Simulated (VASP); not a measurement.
ZnCu2GeTe4, 8 atoms in the cell. Symmetry: I-42m, No. 121, tetragonal system. Conventional cell: a = 6.093 Å, b = 6.093 Å, c = 12.067 Å, α = 90.00°, β = 90.00°, γ = 90.00°. Te (site symmetry m) is surrounded by 2 Cu at 2.57 Å and 1 Ge at 2.68 Å and 1 Zn at 2.70 Å. Ge (site symmetry -42m) is surrounded by 4 Te at 2.68 Å. Zn (site symmetry -42m) has 4 Te at 2.70 Å as nearest neighbours. Cu (site symmetry -4) is surrounded by 4 Te at 2.57 Å. The cell comes from a database or a generator and needn't be the stable form of this composition.

| Quantity | Value |
| --- | --- |
| Program | VASP 6.6.1 |
| Task | single point |
| Functional | PBE |
| Potentials or basis | VASP PAW PBE potentials, release 64 (Te, Ge_d, Zn, Cu) |
| Cutoff | 520 eV |
| k mesh | 6 × 6 × 6 |
| Occupations | gaussian, width 0.013 eV |
| Spin | no spin polarisation |
| Further INCAR settings | ALGO = Normal; EDIFF = 1e-06 |

Potentials or basis: VASP PAW PBE potentials, release 64 (Te, Ge_d, Zn, Cu).

Command:

```bash
$ cat potpaw_PBE.64/Te/POTCAR potpaw_PBE.64/Ge_d/POTCAR potpaw_PBE.64/Zn/POTCAR potpaw_PBE.64/Cu/POTCAR > POTCAR
$ mpirun -np 1 vasp_std > vasp.out
```

Hardware: 1 thread of AMD EPYC 9R45 96-Core Processor (Zen 5), on a shared host.

Task: How long does it take, and how much memory?

Result: Wall time 5.4 min on 1 thread of AMD EPYC 9R45 96-Core Processor (Zen 5), on a shared host, peak memory 0.59 GiB. Counts: scf iterations 15, k points 30.
